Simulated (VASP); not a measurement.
# CaS (Fm-3m) in VASP: single point with PBE

Aim: the single point of CaS with PBE.

Program: VASP 6.6.1. These are calculated values, not measurements. Logs are shortened: lines on timing, memory, paths and dates and some standing lists are left out, and cuts for length are marked.

## Step 1: The cell of the first run

Symmetry: Fm-3m, No. 225, cubic system. The conventional cell has a = 5.490 Å, b = 5.490 Å, c = 5.490 Å, α = 90.00°, β = 90.00°, γ = 90.00°. Ca (site symmetry m-3m) has 6 S at 2.74 Å within 3.6 Å. Within 3.6 Å of S (site symmetry m-3m) lie 6 Ca at 2.74 Å.

## Step 2: Single point, PBE

INCAR

```
PREC     = Accurate       # precision mode
ENCUT    = 500            # plane-wave cutoff, eV
EDIFF    = 1E-6           # SCF threshold, eV
ISMEAR   = 0              # smearing method
SIGMA    = 0.01           # smearing width, eV
LREAL    = False          # projectors in reciprocal space
LASPH    = True           # aspherical terms in the spheres
NELM     = 120            # most SCF steps
ALGO     = Normal         # electronic algorithm
ISIF     = 2              # what is computed and relaxed
LWAVE    = False          # write WAVECAR
LCHARG   = False          # write CHGCAR
GGA      = PE             # functional
NBANDS   = 15             # bands
GGA_COMPAT= False
```

KPOINTS

```
regular mesh
0
Gamma
  8 8 8
```

POSCAR

```
CaS
1.0
    0.0000000000      2.7448863204      2.7448863204
    2.7448863204      0.0000000000      2.7448863204
    2.7448863204      2.7448863204      0.0000000000
Ca S
1 1
Direct
    0.0000000000      0.0000000000      0.0000000000
    0.5000000000      0.5000000000      0.5000000000
```

Potentials or basis: VASP PAW PBE potentials, release 64 (Ca_sv, S).

On the command line:

```bash
$ cat potpaw_PBE.64/Ca_sv/POTCAR potpaw_PBE.64/S/POTCAR > POTCAR
$ mpirun -np 1 vasp_std > vasp.out
```

OUTCAR:

```text
PREC = Accurate
   ENCUT = 500
   EDIFF = 1E-6
   ISMEAR = 0
   LREAL = False
   LASPH = True
   NELM = 120
   ISIF = 2
   GGA = PE

 ion  position               nearest neighbor table
   1  0.000  0.000  0.000-   2 2.74   2 2.74   2 2.74   2 2.74   2 2.74   2 2.74
   2  0.500  0.500  0.500-   1 2.74   1 2.74   1 2.74   1 2.74   1 2.74   1 2.74

  LATTYP: Found a face centered cubic cell.
 ALAT       =     5.4897726408

  Lattice vectors:

 A1 = (   0.0000000000,   2.7448863204,   2.7448863204)
 A2 = (   2.7448863204,   0.0000000000,   2.7448863204)
 A3 = (   2.7448863204,   2.7448863204,   0.0000000000)

Analysis of symmetry for initial positions (statically):
=====================================================================
 Subroutine PRICEL returns:
 Original cell was already a primitive cell.

 Routine SETGRP: Setting up the symmetry group for a
 face centered cubic supercell.

 Subroutine GETGRP returns: Found 48 space group operations
 (whereof 48 operations were pure point group operations)
 out of a pool of 48 trial point group operations.

The static configuration has the point symmetry O_h .

Analysis of symmetry for dynamics (positions and initial velocities):
=====================================================================
 Subroutine PRICEL returns:
 Original cell was already a primitive cell.

 Routine SETGRP: Setting up the symmetry group for a
 face centered cubic supercell.

 Subroutine GETGRP returns: Found 48 space group operations
 (whereof 48 operations were pure point group operations)
 out of a pool of 48 trial point group operations.

The dynamic configuration has the point symmetry O_h .

 Subroutine INISYM returns: Found 48 space group operations
 (whereof 48 operations are pure point group operations),
 and found     1 'primitive' translations

----------------------------------------------------------------------------------------

                                     Primitive cell

  volume of cell :      41.3621

  direct lattice vectors                    reciprocal lattice vectors
     0.000000000  2.744886320  2.744886320    -0.182156906  0.182156906  0.182156906
     2.744886320  0.000000000  2.744886320     0.182156906 -0.182156906  0.182156906
     2.744886320  2.744886320  0.000000000     0.182156906  0.182156906 -0.182156906

  length of vectors
     3.881855461  3.881855461  3.881855461     0.315505016  0.315505016  0.315505016

  position of ions in fractional coordinates (direct lattice)
     0.000000000  0.000000000  0.000000000
     0.500000000  0.500000000  0.500000000

  ion indices of the primitive-cell ions
   primitive index   ion index
                 1           1
[... 80 lines left out ...]
   ISYM   =      2    0-nonsym 1-usesym 2-fastsym
   POTIM  = 0.5000    time-step for ionic-motion
   TEBEG  =    0.0;   TEEND  =   0.0 temperature during run
   PSTRESS=    0.0 pullay stress
   NELECT =      16.0000    total number of electrons
   NUPDOWN=      -1.0000    fix difference up-down
   EMIN   =  10.00;   EMAX   =-10.00  energy-range for DOS
   EFERMI =   0.00;   METHOD = LEGACY
   ISMEAR =     0;   SIGMA  =   0.01  broadening in eV -4-tet -1-fermi 0-gaus
   EFERMI_NEDOS =   21; number of points for ismear=-14 and -15
   IALGO  =     38    algorithm
   IMIX   =      4    mixing-type and parameters
     AMIX     =   0.40;   BMIX     =  1.00
     AMIX_MAG =   1.60;   BMIX_MAG =  1.00
  volume/ion in A,a.u.               =      20.68       139.56
  Fermi-wavevector in a.u.,A,eV,Ry     =   1.192835  2.254132 19.359130  1.422856
  Thomas-Fermi vector in A             =   2.328864
   LORBIT       =      0    0 simple, 1 ext, 2 COOP (PROOUT), +10 PAW based schemes
   GGA     = PE    functional components
   LHFCALC =     F    Hartree Fock is set to
   AEXX    =    0.0000 exact exchange contribution
   IVDW    =     0    specifies the selected vdW correction
   LEPSILON=     F    determine dielectric tensor
   LRPA    =     F    only Hartree local field effects (RPA)
 non-spin polarized calculation
 Gauss-broadening in eV      SIGMA  =   0.01
  energy-cutoff  :      500.00
  volume of cell :       41.36
 maximum number of plane-waves:      1067
   NGX = 15   NGY = 15   NGZ = 15

 number of electron      15.9999996 magnetization

 Free energy of the ion-electron system (eV)
  ---------------------------------------------------
  ext. energy  EPLUGINS =         0.00000000
  ---------------------------------------------------
  free energy    TOTEN  =       -10.22919868 eV

  energy without entropy =      -10.22919868  energy(sigma->0) =      -10.22919868

 E-fermi :   3.6930     XC(G=0):  -9.8006

 val. band max:        3.5625320979   @ k =   0.0000   0.0000   0.0000
 cond. band min:       5.6264392239   @ k =   0.5000   0.5000   0.0000
 fundamental gap:      2.0639071259
 Fermi energy:         3.6929929994

 k-point     1 :       0.0000    0.0000    0.0000
  band No.  band energies     occupation
      1     -35.2744      2.00000
      2     -16.2673      2.00000
      3     -16.2673      2.00000
      4     -16.2673      2.00000
      5      -8.1541      2.00000
      6       3.5625      2.00000
      7       3.5625      2.00000
      8       3.5625      2.00000
      9       7.6738      0.00000
     10       7.6738      0.00000
     11       7.6738      0.00000
     12       8.3684      0.00000
     13       8.3685      0.00000
     14       8.4406      0.00000
[... 401 lines left out ...]
      2     -16.4904      2.00000
      3     -16.3454      2.00000
      4     -16.3079      2.00000
      5      -7.1515      2.00000
      6       0.5950      2.00000
      7       1.8391      2.00000
      8       2.1804      2.00000
      9       8.6847      0.00000
     10       9.0402      0.00000
     11      10.3822      0.00000
     12      10.8274      0.00000
     13      11.0820      0.00000
     14      12.0704      0.00000
     15      13.6905      0.00000

 [... further k-points ...]
[... 5 lines left out ...]
  --------------------------------------------------------------------------------------
  -------------------------------------------------------------------------------------
  Total        2.2967168      2.2967168      2.2967168      0.0000000      0.0000000      0.0000000
  in kB       88.9641330     88.9641330     88.9641330      0.0000000      0.0000000      0.0000000
  external PRESSURE =      88.9641330 kB  Pullay stress =       0.0000000 kB

 VOLUME and BASIS-vectors are now :
 -----------------------------------------------------------------------------
  energy-cutoff  :      500.00
  volume of cell :       41.36
      direct lattice vectors                 reciprocal lattice vectors
     0.000000000  2.744886320  2.744886320    -0.182156906  0.182156906  0.182156906
     2.744886320  0.000000000  2.744886320     0.182156906 -0.182156906  0.182156906
     2.744886320  2.744886320  0.000000000     0.182156906  0.182156906 -0.182156906

 POSITION                                       TOTAL-FORCE (eV/Angst)
 -----------------------------------------------------------------------------------
      0.00000      0.00000      0.00000        -0.000000      0.000000      0.000000
      2.74489      2.74489      2.74489         0.000000     -0.000000     -0.000000
 -----------------------------------------------------------------------------------
    total drift:                                0.000000      0.000000      0.000000

  FREE ENERGIE OF THE ION-ELECTRON SYSTEM (eV)
  ---------------------------------------------------
  free  energy   TOTEN  =       -10.2291986796 eV

  energy  without entropy=      -10.2291986796  energy(sigma->0) =      -10.22919868
```

Run time: 27 s. Hardware: 1 thread of Intel Xeon Platinum 8259CL at 2.50GHz (Skylake/Cascade Lake), shared host; peak memory 0.16 GiB.

Results:

```
Free energy            : -10.2292 eV
Pressure               : 8.9 GPa
Band gap on the k mesh : 2.06 eV (least direct gap 2.95 eV)
```

Levels at points of the mesh, in eV from the valence-band top:
```csv
k point,band 4,band 5,band 6,band 7,band 8,band 9,band 10,band 11,band 12,band 13
"(0.00, 0.00, 0.00)",-19.83,-11.72,0.00,0.00,0.00,4.11,4.11,4.11,4.81,4.81
"(0.50, 0.00, 0.00)",-19.85,-10.64,-3.50,-1.40,-1.40,5.43,6.43,6.54,6.54,8.88
"(0.50, 0.50, 0.00)",-19.91,-10.97,-2.50,-0.88,-0.88,2.06,5.79,6.57,7.22,7.22
```

Caveat: the cell stands under pressure.
